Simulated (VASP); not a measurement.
# KSr3 (Pm-3m) in VASP: notebook

The runs below take KSr3 through single point, with r2SCAN.

Program: VASP 6.6.1. These are calculated values, not measurements. Logs are shortened: lines on timing, memory, paths and dates and some standing lists are left out, and cuts for length are marked.

## Step 1: The cell of the first run

Symmetry: Pm-3m, No. 221, cubic system. The conventional cell has a = 6.152 Å, b = 6.152 Å, c = 6.152 Å, α = 90.00°, β = 90.00°, γ = 90.00°. K (site symmetry m-3m) has 12 Sr at 4.35 Å within 5.7 Å. Sr (site symmetry 4/mmm) has 4 K at 4.35 Å and 8 Sr at 4.35 Å within 5.7 Å.

## Step 2: Single point, r2SCAN

POSCAR

```
KSr3
1.0
    6.1522970000      0.0000000000      0.0000000000
    0.0000000000      6.1522970000      0.0000000000
    0.0000000000      0.0000000000      6.1522970000
K Sr
1 3
Direct
    0.0000000000      0.0000000000      0.0000000000
    0.5000000000      0.0000000000      0.5000000000
    0.0000000000      0.5000000000      0.5000000000
    0.5000000000      0.5000000000      0.0000000000
```

INCAR.step1

```
ALGO = Normal
EDIFF = 1E-4
ENCUT = 520
GGA = PE
ISMEAR = 0
LASPH = True
LCHARG = False
LREAL = False
LWAVE = True
NBANDS = 28
NELM = 60
PREC = Accurate
SIGMA = 0.1
```

INCAR.step2

```
ALGO = Normal
EDIFF = 1E-7
ENCUT = 520
ISIF = 2
ISMEAR = 0
ISTART = 1
LASPH = True
LCHARG = False
LMIXTAU = True
LREAL = False
LWAVE = False
METAGGA = R2SCAN
NBANDS = 28
NELM = 60
PREC = Accurate
SIGMA = 0.1
```

KPOINTS

```
k-points
0
Gamma
  4 4 4
```

Potentials or basis: VASP PAW PBE potentials, release 64 (K_sv, Sr_sv).

On the command line:

```console
cat potpaw_PBE.64/K_sv/POTCAR potpaw_PBE.64/Sr_sv/POTCAR > POTCAR
cp INCAR.step1 INCAR
mpirun -np 1 vasp_std > vasp.out
cp INCAR.step2 INCAR
mpirun -np 1 vasp_std > vasp.out
```

OUTCAR:

```text
EDIFF = 1E-7
   ENCUT = 520
   ISIF = 2
   ISMEAR = 0
   ISTART = 1
   LASPH = True
   LREAL = False
   METAGGA = R2SCAN
   NELM = 60
   PREC = Accurate

 ion  position               nearest neighbor table
   1  0.000  0.000  0.000-   2 4.35   3 4.35   4 4.35   2 4.35   3 4.35   3 4.35   4 4.35   3 4.35
                             2 4.35   4 4.35   2 4.35   4 4.35
   2  0.500  0.000  0.500-   1 4.35   3 4.35   4 4.35   1 4.35   4 4.35   3 4.35   4 4.35   4 4.35
                             1 4.35   3 4.35   1 4.35   3 4.35
   3  0.000  0.500  0.500-   1 4.35   2 4.35   4 4.35   1 4.35   4 4.35   1 4.35   2 4.35   1 4.35
                             2 4.35   4 4.35   4 4.35   2 4.35
   4  0.500  0.500  0.000-   1 4.35   2 4.35   3 4.35   2 4.35   3 4.35   1 4.35   2 4.35   2 4.35
                             1 4.35   3 4.35   3 4.35   1 4.35

  LATTYP: Found a simple cubic cell.
 ALAT       =     6.1522970000

  Lattice vectors:

 A1 = (   6.1522970000,   0.0000000000,   0.0000000000)
 A2 = (   0.0000000000,   6.1522970000,   0.0000000000)
 A3 = (   0.0000000000,   0.0000000000,   6.1522970000)

Analysis of symmetry for initial positions (statically):
=====================================================================
 Subroutine PRICEL returns:
 Original cell was already a primitive cell.

 Routine SETGRP: Setting up the symmetry group for a
 simple cubic supercell.

 Subroutine GETGRP returns: Found 48 space group operations
 (whereof 48 operations were pure point group operations)
 out of a pool of 48 trial point group operations.

The static configuration has the point symmetry O_h .

Analysis of symmetry for dynamics (positions and initial velocities):
=====================================================================
 Subroutine PRICEL returns:
 Original cell was already a primitive cell.

 Routine SETGRP: Setting up the symmetry group for a
 simple cubic supercell.

 Subroutine GETGRP returns: Found 48 space group operations
 (whereof 48 operations were pure point group operations)
 out of a pool of 48 trial point group operations.

The dynamic configuration has the point symmetry O_h .

 Subroutine INISYM returns: Found 48 space group operations
 (whereof 48 operations are pure point group operations),
 and found     1 'primitive' translations

----------------------------------------------------------------------------------------

                                     Primitive cell

  volume of cell :     232.8691

  direct lattice vectors                    reciprocal lattice vectors
     6.152297000  0.000000000  0.000000000     0.162540918  0.000000000  0.000000000
     0.000000000  6.152297000  0.000000000     0.000000000  0.162540918  0.000000000
     0.000000000  0.000000000  6.152297000     0.000000000  0.000000000  0.162540918

  length of vectors
     6.152297000  6.152297000  6.152297000     0.162540918  0.162540918  0.162540918

  position of ions in fractional coordinates (direct lattice)
     0.000000000  0.000000000  0.000000000
     0.500000000  0.000000000  0.500000000
     0.000000000  0.500000000  0.500000000
     0.500000000  0.500000000  0.000000000

  ion indices of the primitive-cell ions
   primitive index   ion index
                 1           1
                 2           2
                 3           3
                 4           4

----------------------------------------------------------------------------------------

 KPOINTS: k-points

Automatic generation of k-mesh.
 Grid dimensions read from file:
 generate k-points for:    4    4    4

 Generating k-lattice:

  Cartesian coordinates                     Fractional coordinates (reciprocal lattice)
     0.040635229  0.000000000  0.000000000     0.250000000  0.000000000  0.000000000
     0.000000000  0.040635229  0.000000000     0.000000000  0.250000000  0.000000000
     0.000000000  0.000000000  0.040635229     0.000000000  0.000000000  0.250000000

  Length of vectors
     0.040635229  0.040635229  0.040635229

  Shift w.r.t. Gamma in fractional coordinates (k-lattice)
     0.000000000  0.000000000  0.000000000

 Subroutine IBZKPT returns following result:
 ===========================================

 Found     10 irreducible k-points:

 Following reciprocal coordinates:
            Coordinates               Weight
  0.000000  0.000000  0.000000      1.000000
  0.250000  0.000000  0.000000      6.000000
  0.500000  0.000000  0.000000      3.000000
  0.250000  0.250000  0.000000     12.000000
  0.500000  0.250000  0.000000     12.000000
  0.500000  0.500000  0.000000      3.000000
  0.250000  0.250000  0.250000      8.000000
  0.500000  0.250000  0.250000     12.000000
  0.500000  0.500000  0.250000      6.000000
  0.500000  0.500000  0.500000      1.000000
   k-points           NKPTS =     10   k-points in BZ     NKDIM =     10   number of bands    NBANDS=     28
   number of dos      NEDOS =    301   number of ions     NIONS =      4
   total plane-waves  NPLWV = 110592
   dimension x,y,z NGX =    48 NGY =   48 NGZ =   48
   dimension x,y,z NGXF=    96 NGYF=   96 NGZF=   96
   ions per type =               1   3
   NGX,Y,Z   is equivalent  to a cutoff of  12.97, 12.97, 12.97 a.u.
   NGXF,Y,Z  is equivalent  to a cutoff of  25.94, 25.94, 25.94 a.u.
 SYSTEM =  unknown system
   PREC   = accura    normal or accurate (medium, high low for compatibility)
   ISTART =      1    job   : 0-new  1-cont  2-samecut
   ICHARG =      0    charge: 1-file 2-atom 10-const
   ISPIN  =      1    spin polarized calculation?
   LNONCOLLINEAR =      F non collinear calculations
   LSORBIT =      F    spin-orbit coupling
   LASPH  =      T    aspherical Exc in radial PAW
   ENCUT  =  520.0 eV  38.22 Ry    6.18 a.u.  11.44 11.44 11.44*2*pi/ulx,y,z
   NELM   =     60;   NELMIN=  2; NELMDL=  0     # of ELM steps
   EDIFF  = 0.1E-06   stopping-criterion for ELM
   LREAL  =      F    real-space projection
   EDIFFG = 0.1E-05   stopping-criterion for IOM
   NSW    =      0    number of steps for IOM
   IBRION =     -1    ionic relax: 0-MD 1-quasi-New 2-CG
   NFREE  =      0    steps in history (QN), initial steepest desc. (CG)
   ISIF   =      2    stress and relaxation
   ISYM   =      2    0-nonsym 1-usesym 2-fastsym
   POTIM  = 0.5000    time-step for ionic-motion
   TEBEG  =    0.0;   TEEND  =   0.0 temperature during run
   PSTRESS=    0.0 pullay stress
   NELECT =      39.0000    total number of electrons
   NUPDOWN=      -1.0000    fix difference up-down
   EMIN   =  10.00;   EMAX   =-10.00  energy-range for DOS
   EFERMI =   0.00;   METHOD = LEGACY
   ISMEAR =     0;   SIGMA  =   0.10  broadening in eV -4-tet -1-fermi 0-gaus
   EFERMI_NEDOS =   21; number of points for ismear=-14 and -15
   IALGO  =     38    algorithm
   IMIX   =      4    mixing-type and parameters
     AMIX     =   0.40;   BMIX     =  1.00
     AMIX_MAG =   1.60;   BMIX_MAG =  1.00
  volume/ion in A,a.u.               =      58.22       392.87
  Fermi-wavevector in a.u.,A,eV,Ry     =   0.902386  1.705263 11.079234  0.814301
  Thomas-Fermi vector in A             =   2.025583
   LORBIT       =      0    0 simple, 1 ext, 2 COOP (PROOUT), +10 PAW based schemes
   METAGGA = R2SCAN    functional components
   LHFCALC =     F    Hartree Fock is set to
   AEXX    =    0.0000 exact exchange contribution
   IVDW    =     0    specifies the selected vdW correction
   LEPSILON=     F    determine dielectric tensor
   LRPA    =     F    only Hartree local field effects (RPA)
 non-spin polarized calculation
 Gauss-broadening in eV      SIGMA  =   0.10
  energy-cutoff  :      520.00
  volume of cell :      232.87
 maximum number of plane-waves:      6302
 NGX is ok and might be reduce to    48
   NGX = 23   NGY = 23   NGZ = 23

 number of electron      39.0000002 magnetization

 Free energy of the ion-electron system (eV)
  ---------------------------------------------------
  ext. energy  EPLUGINS =         0.00000000
  ---------------------------------------------------
  free energy    TOTEN  =       -50.84605288 eV

  energy without entropy =      -50.81209947  energy(sigma->0) =      -50.82907618

 E-fermi :   1.1315     XC(G=0):  -7.3730

 val. band max:        1.1019078973   @ k =   0.5000   0.2500   0.0000
 cond. band min:       1.1440446481   @ k =   0.5000   0.2500   0.2500
 fundamental gap:      0.0421367508
 Fermi energy:         1.1314598136

 k-point     1 :       0.0000    0.0000    0.0000
  band No.  band energies     occupation
      1     -37.1635      2.00000
      2     -37.1520      2.00000
      3     -37.1520      2.00000
      4     -31.6300      2.00000
      5     -18.5579      2.00000
      6     -18.5579      2.00000
[... 20 lines left out ...]
     27       4.1779      0.00000
     28       4.1779      0.00000

 k-point     2 :       0.2500    0.0000    0.0000
  band No.  band energies     occupation
      1     -37.1620      2.00000
      2     -37.1534      2.00000
      3     -37.1520      2.00000
      4     -31.6299      2.00000
      5     -18.5493      2.00000
      6     -18.5493      2.00000
[... 20 lines left out ...]
     27       3.7540      0.00000
     28       4.2737      0.00000

 k-point     3 :       0.5000    0.0000    0.0000
  band No.  band energies     occupation
      1     -37.1596      2.00000
      2     -37.1558      2.00000
      3     -37.1519      2.00000
      4     -31.6299      2.00000
      5     -18.5369      2.00000
      6     -18.5369      2.00000
[... 20 lines left out ...]
     27       3.4605      0.00000
     28       3.6310      0.00000

 k-point     4 :       0.2500    0.2500    0.0000
  band No.  band energies     occupation
      1     -37.1607      2.00000
      2     -37.1539      2.00000
      3     -37.1528      2.00000
      4     -31.6299      2.00000
      5     -18.5546      2.00000
      6     -18.5407      2.00000
[... 20 lines left out ...]
     27       3.3670      0.00000
     28       4.1212      0.00000

 k-point     5 :       0.5000    0.2500    0.0000
  band No.  band energies     occupation
      1     -37.1585      2.00000
      2     -37.1558      2.00000
      3     -37.1531      2.00000
      4     -31.6299      2.00000
      5     -18.5514      2.00000
      6     -18.5323      2.00000
[... 20 lines left out ...]
     27       3.3725      0.00000
     28       3.5472      0.00000

 k-point     6 :       0.5000    0.5000    0.0000
  band No.  band energies     occupation
      1     -37.1558      2.00000
      2     -37.1558      2.00000
      3     -37.1558      2.00000
      4     -31.6299      2.00000
      5     -18.5649      2.00000
      6     -18.5178      2.00000
[... 20 lines left out ...]
     27       3.0115      0.00000
     28       3.3891      0.00000

 k-point     7 :       0.2500    0.2500    0.2500
  band No.  band energies     occupation
      1     -37.1596      2.00000
      2     -37.1539      2.00000
      3     -37.1539      2.00000
      4     -31.6299      2.00000
      5     -18.5609      2.00000
      6     -18.5418      2.00000
[... 20 lines left out ...]
     27       3.2196      0.00000
     28       4.2872      0.00000

 k-point     8 :       0.5000    0.2500    0.2500
  band No.  band energies     occupation
      1     -37.1577      2.00000
      2     -37.1558      2.00000
      3     -37.1539      2.00000
      4     -31.6299      2.00000
      5     -18.5532      2.00000
      6     -18.5515      2.00000
[... 20 lines left out ...]
     27       3.5097      0.00000
     28       3.8998      0.00000

 k-point     9 :       0.5000    0.5000    0.2500
  band No.  band energies     occupation
      1     -37.1558      2.00000
      2     -37.1558      2.00000
      3     -37.1558      2.00000
      4     -31.6299      2.00000
      5     -18.5652      2.00000
      6     -18.5511      2.00000
[... 20 lines left out ...]
     27       3.5745      0.00000
     28       3.7087      0.00000

 k-point    10 :       0.5000    0.5000    0.5000
  band No.  band energies     occupation
      1     -37.1558      2.00000
      2     -37.1558      2.00000
      3     -37.1558      2.00000
      4     -31.6299      2.00000
      5     -18.5655      2.00000
      6     -18.5655      2.00000
[... 20 lines left out ...]
     27       3.4871      0.00000
     28       3.9475      0.00000

------------------------ aborting loop because EDIFF is reached ----------------------------------------

  FORCE on cell =-STRESS in cart. coord.  units (eV):
  Direction    XX          YY          ZZ          XY          YZ          ZX
  --------------------------------------------------------------------------------------
  -------------------------------------------------------------------------------------
  Total        0.5794954      0.5794954      0.5794954     -0.0000000      0.0000000     -0.0000000
  in kB        3.9870229      3.9870229      3.9870229     -0.0000000      0.0000000     -0.0000000
  external PRESSURE =       3.9870229 kB  Pullay stress =       0.0000000 kB

 VOLUME and BASIS-vectors are now :
 -----------------------------------------------------------------------------
  energy-cutoff  :      520.00
  volume of cell :      232.87
      direct lattice vectors                 reciprocal lattice vectors
     6.152297000  0.000000000  0.000000000     0.162540918  0.000000000  0.000000000
     0.000000000  6.152297000  0.000000000     0.000000000  0.162540918  0.000000000
     0.000000000  0.000000000  6.152297000     0.000000000  0.000000000  0.162540918

 POSITION                                       TOTAL-FORCE (eV/Angst)
 -----------------------------------------------------------------------------------
      0.00000      0.00000      0.00000         0.000000      0.000000      0.000000
      3.07615      0.00000      3.07615         0.000000      0.000000      0.000000
      0.00000      3.07615      3.07615         0.000000      0.000000      0.000000
      3.07615      3.07615      0.00000         0.000000      0.000000      0.000000
 -----------------------------------------------------------------------------------
    total drift:                                0.000000     -0.000000     -0.000000

  FREE ENERGIE OF THE ION-ELECTRON SYSTEM (eV)
  ---------------------------------------------------
  free  energy   TOTEN  =       -50.8460528835 eV

  energy  without entropy=      -50.8120994675  energy(sigma->0) =      -50.82907618
```

Wall time 2.2 min (1 thread of Intel Xeon 6975P-C (Granite Rapids), shared host); peak memory 0.38 GiB.

What came out:

- Free energy: -50.8461 eV
- Pressure: 0.4 GPa
- Band gap on the k mesh: zero (an odd number of electrons rules out a gap without spin polarisation)

Levels at points of the mesh, in eV from the Fermi level:
```
           k point  band 17  band 18  band 19  band 20  band 21  band 22  band 23  band 24
(0.00, 0.00, 0.00)    -3.50    -0.35    -0.20    -0.20     0.82     0.82     0.82     1.15
(0.50, 0.00, 0.00)    -2.42    -2.07     0.21     0.59     0.86     0.86     1.00     1.00
(0.50, 0.50, 0.00)    -1.32    -1.28    -1.28    -0.80     0.91     1.21     1.40     1.40
(0.50, 0.50, 0.50)    -0.85    -0.85    -0.85    -0.35    -0.11     0.16     0.16     0.16
```

Caveat: the PAW data sets were made with another functional, which shifts forces and pressure a little.

(Continued in part 2 of 2.)
